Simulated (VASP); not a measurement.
# MgZn3 (I4/mmm) in VASP: notebook, part 3 of 3

VASP 6.6.1. The steps go on from the part before.

### 6 Single point, r2SCAN+D4

This run uses another cell than the first one, of 17.63 Å³/atom, 1.126 times its volume.

File POSCAR:

```
MgZn3
1.0
   -2.1062115015      2.1062115015      3.9750310515
    2.1062115015     -2.1062115015      3.9750310515
    2.1062115015      2.1062115015     -3.9750310515
Mg Zn
1 3
Direct
    0.0000000000      0.0000000000      0.0000000000
    0.5000000000      0.5000000000      0.0000000000
    0.2500000000      0.7500000000      0.5000000000
    0.7500000000      0.2500000000      0.5000000000
```

File INCAR.step1:

```
SYSTEM = MgZn3
ALGO     = Normal         ! electronic algorithm
EDIFF    = 1E-4           ! SCF threshold, eV
ENCUT    = 520            ! plane-wave cutoff, eV
GGA      = PE             ! functional
ISMEAR   = -1             ! smearing method
LASPH    = .True.         ! aspherical terms in the spheres
LCHARG   = .False.        ! write CHGCAR
LREAL    = .False.        ! projectors in reciprocal space
LWAVE    = .True.         ! write WAVECAR
NBANDS   = 27             ! bands
NELM     = 80             ! most SCF steps
PREC     = Accurate       ! precision mode
SIGMA    = 0.1            ! smearing width, eV
```

File INCAR.step2:

```
SYSTEM = MgZn3
ALGO     = Normal         ! electronic algorithm
EDIFF    = 1E-6           ! SCF threshold, eV
ENCUT    = 520            ! plane-wave cutoff, eV
ISIF     = 2              ! what is computed and relaxed
ISMEAR   = -1             ! smearing method
ISTART   = 1            
IVDW     = 13             ! dispersion correction
LASPH    = .True.         ! aspherical terms in the spheres
LCHARG   = .False.        ! write CHGCAR
LMIXTAU  = .True.       
LREAL    = .False.        ! projectors in reciprocal space
LWAVE    = .False.        ! write WAVECAR
METAGGA  = R2SCAN         ! meta-GGA
NBANDS   = 27             ! bands
NELM     = 80             ! most SCF steps
PREC     = Accurate       ! precision mode
SIGMA    = 0.1            ! smearing width, eV
VDW_A1   = 0.51559235   
VDW_A2   = 5.77342911   
VDW_S6   = 1.0          
VDW_S8   = 0.6018749
```

File KPOINTS:

```
k-points
0
Gamma
  8 8 8
  0 0 0
```

Potentials or basis: VASP PAW PBE potentials, release 64 (Mg, Zn).

On the command line:

```console
cat potpaw_PBE.64/Mg/POTCAR potpaw_PBE.64/Zn/POTCAR > POTCAR
cp INCAR.step1 INCAR
mpirun -np 1 vasp_std > vasp.out
cp INCAR.step2 INCAR
mpirun -np 1 vasp_std > vasp.out
```

OUTCAR:

```text
SYSTEM = MgZn3
   EDIFF = 1E-6
   ENCUT = 520
   ISIF = 2
   ISMEAR = -1
   ISTART = 1
   IVDW = 13
   LASPH = .True.
   LREAL = .False.
   METAGGA = R2SCAN
   NELM = 80
   PREC = Accurate

 ion  position               nearest neighbor table
   1  0.000  0.000  0.000-   4 2.90   3 2.90   3 2.90   4 2.90   3 2.90   4 2.90   4 2.90   3 2.90
                             2 2.98   2 2.98   2 2.98   2 2.98
   2  0.500  0.500  0.000-   3 2.90   4 2.90   3 2.90   4 2.90   3 2.90   4 2.90   3 2.90   4 2.90
                             1 2.98   1 2.98   1 2.98   1 2.98
   3  0.250  0.750  0.500-   1 2.90   2 2.90   1 2.90   2 2.90   1 2.90   2 2.90   1 2.90   2 2.90
[... 929 lines left out ...]
  --------------------------------------------------------------------------------------
  -------------------------------------------------------------------------------------
  Total      -3.26318    -3.26318    -2.45197     0.00000     0.00000     0.00000
  in kB     -74.12193   -74.12193   -55.69558     0.00000     0.00000     0.00000
  external pressure =      -67.98 kB  Pullay stress =        0.00 kB

 VOLUME and BASIS-vectors are now :
 -----------------------------------------------------------------------------
  energy-cutoff  :      520.00
  volume of cell :       70.53
      direct lattice vectors                 reciprocal lattice vectors
    -2.106211501  2.106211501  3.975031051     0.000000000  0.237393063  0.125785181
     2.106211501 -2.106211501  3.975031051     0.237393063  0.000000000  0.125785181
     2.106211501  2.106211501 -3.975031051     0.237393063  0.237393063  0.000000000

 POSITION                                       TOTAL-FORCE (eV/Angst)
 -----------------------------------------------------------------------------------
      0.00000      0.00000      0.00000         0.000000      0.000000     -0.000000
      0.00000      0.00000      3.97503         0.000000      0.000000     -0.000000
      2.10621      0.00000      1.98752        -0.000000     -0.000000      0.000000
      0.00000      2.10621      1.98752        -0.000000      0.000000      0.000000
 -----------------------------------------------------------------------------------
    total drift:                               -0.000000     -0.000000      0.000000

  FREE ENERGIE OF THE ION-ELECTRON SYSTEM (eV)
  ---------------------------------------------------
  free  energy   TOTEN  =       -31.0808776957 eV

  energy  without entropy=      -31.0363355662  energy(sigma->0) =      -31.05860663
```

OUTCAR.step1:

```text
SYSTEM = MgZn3
   EDIFF = 1E-4
   ENCUT = 520
   GGA = PE
   ISMEAR = -1
   LASPH = .True.
[... 953 lines left out ...]
      0.00000      0.00000      3.97503         0.000000      0.000000      0.000000
      2.10621      0.00000      1.98752        -0.000000      0.000000     -0.000000
      0.00000      2.10621      1.98752         0.000000     -0.000000     -0.000000
 -----------------------------------------------------------------------------------
    total drift:                               -0.000000     -0.000000      0.000000

  FREE ENERGIE OF THE ION-ELECTRON SYSTEM (eV)
  ---------------------------------------------------
  free  energy   TOTEN  =        -4.9339116423 eV

  energy  without entropy=       -4.8856404375  energy(sigma->0) =       -4.90977604
```

OSZICAR.step1:

```text
N       E                     dE             d eps       ncg     rms          rms(c)
DAV:   1     0.207840345617E+03    0.20784E+03   -0.18548E+04  3242   0.192E+03
DAV:   2     0.648970205147E+01   -0.20135E+03   -0.19652E+03  3186   0.344E+02
DAV:   3    -0.508662284601E+01   -0.11576E+02   -0.11474E+02  3497   0.909E+01
DAV:   4    -0.522885397773E+01   -0.14223E+00   -0.14212E+00  3590   0.104E+01
DAV:   5    -0.522971116496E+01   -0.85719E-03   -0.85716E-03  3504   0.662E-01    0.366E+00
DAV:   6    -0.495542037289E+01    0.27429E+00   -0.14777E+00  3934   0.202E+01    0.292E+00
DAV:   7    -0.494132669311E+01    0.14094E-01   -0.64539E-02  3870   0.366E+00    0.147E+00
DAV:   8    -0.493396907349E+01    0.73576E-02   -0.49969E-03  3553   0.730E-01    0.723E-02
DAV:   9    -0.493391164231E+01    0.57431E-04   -0.40821E-04  3531   0.478E-01
   1 F= -.49339116E+01 E0= -.49097760E+01  d E =-.482712E-01
```

It took 3.6 min on 1 thread of Intel Xeon 6975P-C (Granite Rapids), shared host; peak memory 0.31 GiB.

Results:

* Free energy: -31.0809 eV
* Pressure: -6.8 GPa
* Band gap on the k mesh: zero (band 19 reaches 4.12 eV, above the bottom of band 20 at 0.37 eV)
* Dispersion energy per atom: -0.081 eV

Stress tensor (GPa, compression positive):
```
-7.41  0.00  0.00
 0.00 -7.41  0.00
 0.00  0.00 -5.57
```

Caveat: the PAW data sets were made with another functional, which shifts forces and pressure a little; pairwise dispersion overbinds metals, which lowers pressure and volume.

### 7 Summary

```csv
cell,gap on the mesh (eV),pressure (GPa)
"a = 4.774 Å, angles 129.8, 129.8, 73.7°, 4 atoms",none,-0.8
"a = 4.824 Å, angles 129.8, 129.8, 73.7°, 4 atoms",none,-2.8
"a = 4.873 Å, angles 129.8, 129.8, 73.7°, 4 atoms",none,-4.4
"a = 4.920 Å, angles 129.8, 129.8, 73.7°, 4 atoms",none,-5.6
"a = 4.967 Å, angles 129.8, 129.8, 73.7°, 4 atoms",none,-6.8
```

Alike in all rows: task single point; level r2SCAN+D4; potentials or basis VASP PAW PBE potentials, release 64 (Mg, Zn); no spin polarisation; k mesh 8 × 8 × 8; cutoff (eV) 520; smearing fermi-dirac 0.1 eV.

Caveats: the PAW data sets were made with another functional, which shifts forces and pressure a little; pairwise dispersion overbinds metals, which lowers pressure and volume.

Total energies depend on the potentials used, so only differences within one code and one set of settings carry meaning.
